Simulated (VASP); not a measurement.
# Ra: which input changes matter

Aim: change the input of a sound run on Ra piece by piece and see what each change does. All runs use PBE. The start is a cell from a database of measured crystal structures.

Program: VASP 6.6.1. Level of theory: PBE; plane waves and PAW (Ra_sv). Results are calculated unless marked as measured.

## (1) The starting structure

Symmetry: Im-3m, No. 229, cubic system. Conventional cell: a = 5.148 Å, b = 5.148 Å, c = 5.148 Å, α = 90.00°, β = 90.00°, γ = 90.00°. Nearest to Ra lie 8 Ra at 4.46 Å.

## (2) Reference run

A single point writes out density, ELF and potential. PBE, the usual starting point, adds the gradient of the density.

INCAR

```
SYSTEM = Ra
PREC = Accurate
ENCUT = 400
EDIFF = 1E-06
NELM = 100
ISMEAR = -1
SIGMA = 0.05
LREAL = .FALSE.
ALGO = Normal
GGA = PE
NBANDS = 11
LORBIT = 11
LWAVE = .FALSE.
LCHARG = .TRUE.
ISIF = 2
LELF = .TRUE.
LVHAR = .TRUE.
```

POSCAR

```
Ra
1.0
   -2.5740000000      2.5740000000      2.5740000000
    2.5740000000     -2.5740000000      2.5740000000
    2.5740000000      2.5740000000     -2.5740000000
Ra
1
Direct
    0.0000000000      0.0000000000      0.0000000000
```

KPOINTS

```
Automatic mesh
0
Gamma
5 5 5
0 0 0
```

PAW data sets: Ra_sv (PBE family, release 64).

The run is started by

```console
$ mpirun -np 2 vasp_std
```

Log:

```text
[banner, memory and clock lines left out]
running    2 mpi-ranks, on    1 nodes
 distrk:  each k-point on    2 cores,    1 groups
 distr:  one band on    1 cores,    2 groups

 POSCAR found type information on POSCAR Ra
 POSCAR found :  1 types and       1 ions
 LDA part: xc-table for (Slater+PW92), standard interpolation
|                                                                             |
|           W    W    AA    RRRRR   N    N  II  N    N   GGGG   !!!           |
|           W    W   A  A   R    R  NN   N  II  NN   N  G    G  !!!           |
|           W    W  A    A  R    R  N N  N  II  N N  N  G       !!!           |
|           W WW W  AAAAAA  RRRRR   N  N N  II  N  N N  G  GGG   !            |
|           WW  WW  A    A  R   R   N   NN  II  N   NN  G    G                |
|           W    W  A    A  R    R  N    N  II  N    N   GGGG   !!!           |
|                                                                             |
|     The number of bands has been changed from the values supplied in        |
|     The orbitals not found in the WAVECAR file will be initialized with     |
|     random numbers, which is usually adequate. For correlated               |
|     calculations, however, you should redo the groundstate calculation.     |
|     I found NBANDS = 11. Now, NBANDS = 12.                                  |
|                                                                             |

 POSCAR, INCAR and KPOINTS ok, starting setup
 FFT: planning ... GRIDC
 FFT: planning ... GRID_SOFT
 FFT: planning ... GRID
 WAVECAR not read
 entering main loop
       N       E                     dE             d eps       ncg     rms          rms(c)
DAV:   1     0.566685032442E+02    0.56669E+02   -0.31700E+03   240   0.527E+02
DAV:   2     0.357249644919E+01   -0.53096E+02   -0.51929E+02   268   0.136E+02
DAV:   3    -0.118610279590E+01   -0.47586E+01   -0.47450E+01   324   0.404E+01
DAV:   4    -0.132772895633E+01   -0.14163E+00   -0.14155E+00   380   0.877E+00
DAV:   5    -0.133738284707E+01   -0.96539E-02   -0.96536E-02   368   0.159E+00    0.584E+00
DAV:   6    -0.133738204359E+01    0.80349E-06   -0.32538E-03   332   0.334E-01    0.361E+00
DAV:   7    -0.133766292959E+01   -0.28089E-03   -0.71320E-03   296   0.449E-01    0.147E-01
DAV:   8    -0.133779558454E+01   -0.13265E-03   -0.42611E-04   352   0.142E-01    0.585E-02
DAV:   9    -0.133779606543E+01   -0.48089E-06   -0.22719E-05   352   0.272E-02    0.194E-02
DAV:  10    -0.133779393300E+01    0.21324E-05   -0.95526E-07   296   0.697E-03    0.159E-02
DAV:  11    -0.133779442436E+01   -0.49136E-06   -0.67862E-07   244   0.471E-03
   1 F= -.13377944E+01 E0= -.13312095E+01  d E =-.131699E-01
```

Run time: 3.6 s. Hardware: 2 MPI ranks of Intel Xeon Platinum 8488C (Sapphire Rapids), shared host; peak memory 0.27 GiB.

Lines that name or quote the potential files are left out of all logs, and their timing lines are given in words.

Parts of OUTCAR (step 2):

```text
ion  position               nearest neighbor table
   1  0.000  0.000  0.000-

  LATTYP: Found a body centered cubic cell.
 ALAT       =     5.1480000000

 Subroutine GETGRP returns: Found 48 space group operations
 (whereof 48 operations were pure point group operations)

The static configuration has the point symmetry O_h .

 Found     10 irreducible k-points:

   k-points           NKPTS =     10   k-points in BZ     NKDIM =     10   number of bands    NBANDS=     12

   dimension x,y,z NGX =    30 NGY =   30 NGZ =   30
   dimension x,y,z NGXF=    60 NGYF=   60 NGZF=   60

   ENCUT  =  400.0 eV  29.40 Ry    5.42 a.u.   7.27  7.27  7.27*2*pi/ulx,y,z

   NELECT =      10.0000    total number of electrons

 k-points in reciprocal lattice and weights: Automatic mesh
   0.00000000  0.00000000  0.00000000       0.008
   0.20000000  0.00000000  0.00000000       0.096
   0.40000000  0.00000000  0.00000000       0.096
   0.20000000  0.20000000  0.00000000       0.192
   0.40000000  0.20000000  0.00000000       0.192
   0.20000000  0.20000000  0.20000000       0.064
  -0.20000000  0.20000000  0.20000000       0.048
  -0.40000000  0.40000000  0.20000000       0.192
  -0.40000000 -0.40000000  0.20000000       0.064
  -0.40000000  0.40000000  0.40000000       0.048

 average (electrostatic) potential at core
       1 -59.1126

 E-fermi :   2.9690

 k-point     1 :       0.0000    0.0000    0.0000
  band No.  band energies     occupation
      1     -28.0445      2.00000
      2      -9.4983      2.00000
      3      -9.4983      2.00000
      4      -9.4983      2.00000
      5      -0.3300      2.00000
      6       4.9664      0.00000
      7       4.9664      0.00000
      8       4.9664      0.00000
      9       6.4805      0.00000
     10       6.4805      0.00000
    ...

 k-point     2 :       0.2000    0.0000    0.0000
  band No.  band energies     occupation
      1     -28.0343      2.00000
      2      -9.7219      2.00000
      3      -9.5661      2.00000
      4      -9.5001      2.00000
      5       0.4391      2.00000
      6       4.3230      0.00000
      7       4.3663      0.00000
      8       5.7141      0.00000
      9       6.0521      0.00000
     10       6.2493      0.00000
    ...

 k-point     3 :       0.4000    0.0000    0.0000
  band No.  band energies     occupation
      1     -28.0180      2.00000
      2     -10.0465      2.00000
      3      -9.6724      2.00000
      4      -9.5032      2.00000
      5       1.6250      2.00000
      6       3.7618      0.00000
      7       4.0388      0.00000
      8       6.4663      0.00000
      9       6.6387      0.00000
     10       7.7301      0.00000
    ...

  Total        0.0864733      0.0864733      0.0864733      0.0000000     -0.0000000      0.0000000
  in kB        2.0309866      2.0309866      2.0309866      0.0000000     -0.0000000      0.0000000
  external PRESSURE =       2.0309866 kB  Pullay stress =       0.0000000 kB

  energy-cutoff  :      400.00
  volume of cell :       68.22
      direct lattice vectors                 reciprocal lattice vectors
    -2.574000000  2.574000000  2.574000000     0.000000000  0.194250194  0.194250194
     2.574000000 -2.574000000  2.574000000     0.194250194  0.000000000  0.194250194
     2.574000000  2.574000000 -2.574000000     0.194250194  0.194250194  0.000000000

 POSITION                                       TOTAL-FORCE (eV/Angst)
 -----------------------------------------------------------------------------------
      0.00000      0.00000      0.00000         0.000000     -0.000000      0.000000
 -----------------------------------------------------------------------------------
    total drift:                               -0.000000     -0.000000      0.000000

  FREE ENERGIE OF THE ION-ELECTRON SYSTEM (eV)
  ---------------------------------------------------
  free  energy   TOTEN  =        -1.3377944244 eV

  energy  without entropy=       -1.3246244960  energy(sigma->0) =       -1.33120946

 total charge
# of ion       s       p       d       f       tot
--------------------------------------------------
    1        2.045   5.229   0.172   0.003   7.449

[... 3 further parts left out ...]
```

The k-mesh is coarse for a metal.

Numbers from this step:

```
SCF cycles              : 11
electrons               : 10
bands                   : 12
irreducible k-points    : 10
symmetry operations     : 48
free energy (TOTEN)     : -1.338 eV
energy at zero smearing : -1.331 eV
Fermi energy            : 2.969 eV
pressure                : 0.2031 GPa
metallic                : yes
```

ELF in the ac plane of the conventional cell at fractional y = 0.000, with atoms of Ra within 0.2 Å of it. It is the smooth field of the valence electrons, not physical close to the nuclei.

Values, 14 rows by 14 columns, each cell a mean:
```
0.44 0.76 0.87 0.66 0.27 0.18 0.32 0.37 0.23 0.18 0.47 0.82 0.86 0.59
0.84 0.87 0.80 0.51 0.19 0.19 0.34 0.39 0.25 0.15 0.33 0.71 0.87 0.86
0.83 0.77 0.57 0.27 0.14 0.22 0.37 0.41 0.29 0.16 0.18 0.44 0.71 0.82
0.51 0.41 0.25 0.14 0.17 0.29 0.40 0.41 0.35 0.22 0.14 0.18 0.33 0.47
0.19 0.17 0.15 0.18 0.27 0.36 0.41 0.41 0.39 0.32 0.22 0.16 0.15 0.18
0.22 0.24 0.27 0.32 0.37 0.40 0.41 0.41 0.40 0.39 0.35 0.29 0.25 0.23
0.37 0.38 0.40 0.41 0.41 0.41 0.40 0.40 0.41 0.41 0.41 0.41 0.39 0.37
0.32 0.33 0.36 0.39 0.40 0.41 0.40 0.40 0.41 0.41 0.40 0.37 0.34 0.32
0.18 0.18 0.20 0.26 0.33 0.38 0.41 0.41 0.40 0.36 0.29 0.22 0.19 0.18
0.28 0.22 0.15 0.15 0.22 0.33 0.40 0.41 0.37 0.27 0.17 0.14 0.19 0.27
0.69 0.59 0.37 0.17 0.15 0.26 0.39 0.41 0.32 0.18 0.14 0.27 0.51 0.66
0.88 0.85 0.70 0.37 0.15 0.20 0.36 0.40 0.27 0.15 0.25 0.57 0.80 0.87
0.71 0.85 0.85 0.59 0.22 0.18 0.33 0.38 0.24 0.17 0.41 0.77 0.87 0.76
0.26 0.71 0.88 0.69 0.28 0.18 0.32 0.37 0.22 0.19 0.51 0.83 0.84 0.44
```
Columns run along a (5.1 Å), rows up along c (5.1 Å), edges of the conventional cell, whose origin can differ from the input's. Atoms in or near the plane, at fractional coordinates: Ra at (0.00, 0.00).

Valence density in the ac plane of the conventional cell at fractional y = 0.000, with atoms of Ra within 0.2 Å of it. It is the smooth field of the valence electrons, not physical close to the nuclei.

Values in e/Å³, 14 rows by 14 columns, each cell a mean:
```
-0.2  0.9  1.0  0.4  0.1  0.0  0.0  0.0  0.0  0.1  0.2  0.7  1.1  0.3
 1.1  1.1  0.7  0.2  0.1  0.0  0.0  0.0  0.0  0.1  0.1  0.5  1.0  1.1
 0.8  0.6  0.3  0.1  0.1  0.0  0.0  0.0  0.0  0.0  0.1  0.2  0.5  0.7
 0.2  0.2  0.1  0.1  0.0  0.0  0.0  0.0  0.0  0.0  0.0  0.1  0.1  0.2
 0.1  0.1  0.1  0.0  0.0  0.0  0.0  0.0  0.0  0.0  0.0  0.0  0.1  0.1
 0.0  0.0  0.0  0.0  0.0  0.0  0.0  0.0  0.0  0.0  0.0  0.0  0.0  0.0
 0.0  0.0  0.0  0.0  0.0  0.0  0.0  0.0  0.0  0.0  0.0  0.0  0.0  0.0
 0.0  0.0  0.0  0.0  0.0  0.0  0.0  0.0  0.0  0.0  0.0  0.0  0.0  0.0
 0.1  0.0  0.0  0.0  0.0  0.0  0.0  0.0  0.0  0.0  0.0  0.0  0.0  0.0
 0.1  0.1  0.1  0.0  0.0  0.0  0.0  0.0  0.0  0.0  0.0  0.1  0.1  0.1
 0.4  0.3  0.2  0.1  0.0  0.0  0.0  0.0  0.0  0.0  0.1  0.1  0.2  0.4
 1.0  0.8  0.5  0.2  0.1  0.0  0.0  0.0  0.0  0.1  0.1  0.3  0.7  1.0
 0.7  1.1  0.8  0.3  0.1  0.0  0.0  0.0  0.0  0.1  0.2  0.6  1.1  0.9
-0.7  0.7  1.0  0.4  0.1  0.1  0.0  0.0  0.0  0.1  0.2  0.8  1.1 -0.2
```
Columns run along a (5.1 Å), rows up along c (5.1 Å), edges of the conventional cell, whose origin can differ from the input's. Atoms in or near the plane, at fractional coordinates: Ra at (0.00, 0.00).

Electrostatic potential energy in the ac plane of the conventional cell at fractional y = 0.000, with atoms of Ra within 0.2 Å of it. With pseudopotentials it is smooth inside the atoms' cores, unlike the true potential.

Values in eV, 14 rows by 14 columns, each cell a mean:
```
-42 -39 -27 -11  -3   1   2   2   1  -1  -7 -20 -34 -41
-36 -30 -19  -7  -2   1   2   2   2   0  -4 -14 -26 -34
-21 -17  -9  -3   0   1   2   2   2   1  -2  -6 -14 -20
 -7  -5  -3  -1   1   2   2   2   2   1   0  -2  -4  -7
 -1  -1   0   1   2   2   2   2   2   2   1   1   0  -1
  1   2   2   2   2   2   2   2   2   2   2   2   2   1
  2   2   2   2   2   2   2   2   2   2   2   2   2   2
  2   2   2   2   2   2   2   2   2   2   2   2   2   2
  1   1   1   2   2   2   2   2   2   2   2   1   1   1
 -3  -2  -1   1   2   2   2   2   2   2   1   0  -2  -3
-12  -9  -5  -2   1   2   2   2   2   1  -1  -3  -7 -11
-28 -23 -14  -5  -1   1   2   2   2   0  -3  -9 -19 -27
-40 -35 -23  -9  -2   1   2   2   2  -1  -5 -17 -30 -39
-42 -40 -28 -12  -3   1   2   2   1  -1  -7 -21 -36 -42
```
Columns run along a (5.1 Å; values clipped at the 3rd and 97th percentile), rows up along c (5.1 Å), edges of the conventional cell, whose origin can differ from the input's. Atoms in or near the plane, at fractional coordinates: Ra at (0.00, 0.00).

The pressure is 0.20 GPa and the largest force 0.000 eV/Å.

## (3) Self-consistent run (PBE), changed input

A single point gives energy, forces and stress at these settings. Some settings are moved from the usual, to see what they do.

INCAR, as its differences from that of step 2:

```diff
@@ -13,5 +13,5 @@
 LWAVE = .FALSE.
-LCHARG = .TRUE.
+LCHARG = .FALSE.
+KPAR = 2
 ISIF = 2
-LELF = .TRUE.
-LVHAR = .TRUE.
+LASPH = .FALSE.
```

POSCAR is that of step 2.

KPOINTS is that of step 2.

The run is started by

```console
$ mpirun -np 2 vasp_std
```

Log:

```text
[banner, memory and clock lines left out]
running    2 mpi-ranks, on    1 nodes
 distrk:  each k-point on    1 cores,    2 groups
 distr:  one band on    1 cores,    1 groups

 POSCAR found type information on POSCAR Ra
 POSCAR found :  1 types and       1 ions
 LDA part: xc-table for (Slater+PW92), standard interpolation
 POSCAR, INCAR and KPOINTS ok, starting setup
 FFT: planning ... GRIDC
 FFT: planning ... GRID_SOFT
 FFT: planning ... GRID
 WAVECAR not read
 entering main loop
       N       E                     dE             d eps       ncg     rms          rms(c)
DAV:   1     0.651341481184E+02    0.65134E+02   -0.35260E+03   220   0.614E+02
DAV:   2     0.416848932542E+01   -0.60966E+02   -0.59605E+02   285   0.143E+02
DAV:   3    -0.118840176350E+01   -0.53569E+01   -0.53396E+01   280   0.446E+01
DAV:   4    -0.132477888442E+01   -0.13638E+00   -0.13626E+00   290   0.985E+00
DAV:   5    -0.133664392253E+01   -0.11865E-01   -0.11865E-01   339   0.229E+00    0.587E+00
DAV:   6    -0.133731894478E+01   -0.67502E-03   -0.11271E-02   304   0.618E-01    0.360E+00
DAV:   7    -0.133765355847E+01   -0.33461E-03   -0.71331E-03   275   0.491E-01    0.180E-01
DAV:   8    -0.133779392752E+01   -0.14037E-03   -0.45086E-04   325   0.145E-01    0.826E-02
DAV:   9    -0.133779791798E+01   -0.39905E-05   -0.31407E-05   316   0.344E-02    0.499E-02
DAV:  10    -0.133779471895E+01    0.31990E-05   -0.71268E-07   202   0.812E-03    0.583E-03
DAV:  11    -0.133779429559E+01    0.42336E-06   -0.17630E-06   259   0.917E-03
   1 F= -.13377943E+01 E0= -.13312093E+01  d E =-.131700E-01
```

It took 3.4 s on 2 MPI ranks; peak memory 0.31 GiB; 4.4 s of CPU time.

From OUTCAR (step 3):

```text
The static configuration has the point symmetry O_h .

 Found     10 irreducible k-points:

   k-points           NKPTS =     10   k-points in BZ     NKDIM =     10   number of bands    NBANDS=     11

   NELECT =      10.0000    total number of electrons

 E-fermi :   2.9689

 k-point     1 :       0.0000    0.0000    0.0000
  band No.  band energies     occupation
      1     -28.0445      2.00000
      2      -9.4983      2.00000
      3      -9.4983      2.00000
      4      -9.4983      2.00000
      5      -0.3301      2.00000
      6       4.9663      0.00000
      7       4.9663      0.00000
      8       4.9663      0.00000
      9       6.4805      0.00000
     10       6.4805      0.00000
    ...

 k-point     2 :       0.2000    0.0000    0.0000
  band No.  band energies     occupation
      1     -28.0343      2.00000
      2      -9.7220      2.00000
      3      -9.5662      2.00000
      4      -9.5001      2.00000
      5       0.4390      2.00000
      6       4.3229      0.00000
      7       4.3663      0.00000
      8       5.7141      0.00000
      9       6.0520      0.00000
     10       6.2493      0.00000
    ...

  Total        0.0861962      0.0861962      0.0861962      0.0000000      0.0000000     -0.0000000
  in kB        2.0244786      2.0244786      2.0244786      0.0000000      0.0000000     -0.0000000
  external PRESSURE =       2.0244786 kB  Pullay stress =       0.0000000 kB

 POSITION                                       TOTAL-FORCE (eV/Angst)
 -----------------------------------------------------------------------------------
      0.00000      0.00000      0.00000         0.000000     -0.000000     -0.000000
 -----------------------------------------------------------------------------------
    total drift:                               -0.000000     -0.000000      0.000000

  FREE ENERGIE OF THE ION-ELECTRON SYSTEM (eV)
  ---------------------------------------------------
  free  energy   TOTEN  =        -1.3377942956 eV

  energy  without entropy=       -1.3246243373  energy(sigma->0) =       -1.33120932

[... 8 parts as in an earlier step ...]

[... 5 further parts left out ...]
```

LASPH = .FALSE. is the default, so this changes nothing.

This step gave:

```
bands    : 11
pressure : 0.2024 GPa
```

Energy and pressure equal those of the reference run, within 0.01 meV an atom and 0.01 GPa.

(Continued in part 2 of 3.)

[Lines on the potential files, build, host, timing and source positions are cut from VASP's logs without a mark.]

[Logs are printed without paths, hosts, clocks, repeated set-up lines and the standing remarks that a program may print on its own settings, such as how far it seeks lower states.]

[Hosts, paths, dates, database ids (printed as entryN), source tags and the programs' standing remarks are cut or masked in the printed files.]

[A measured line is paired with the nearest computed mode of its activity, which favours agreement.]

[In band tables of VASP the shares of atoms and orbitals are scaled to a sum of 1 inside the atoms' spheres.]
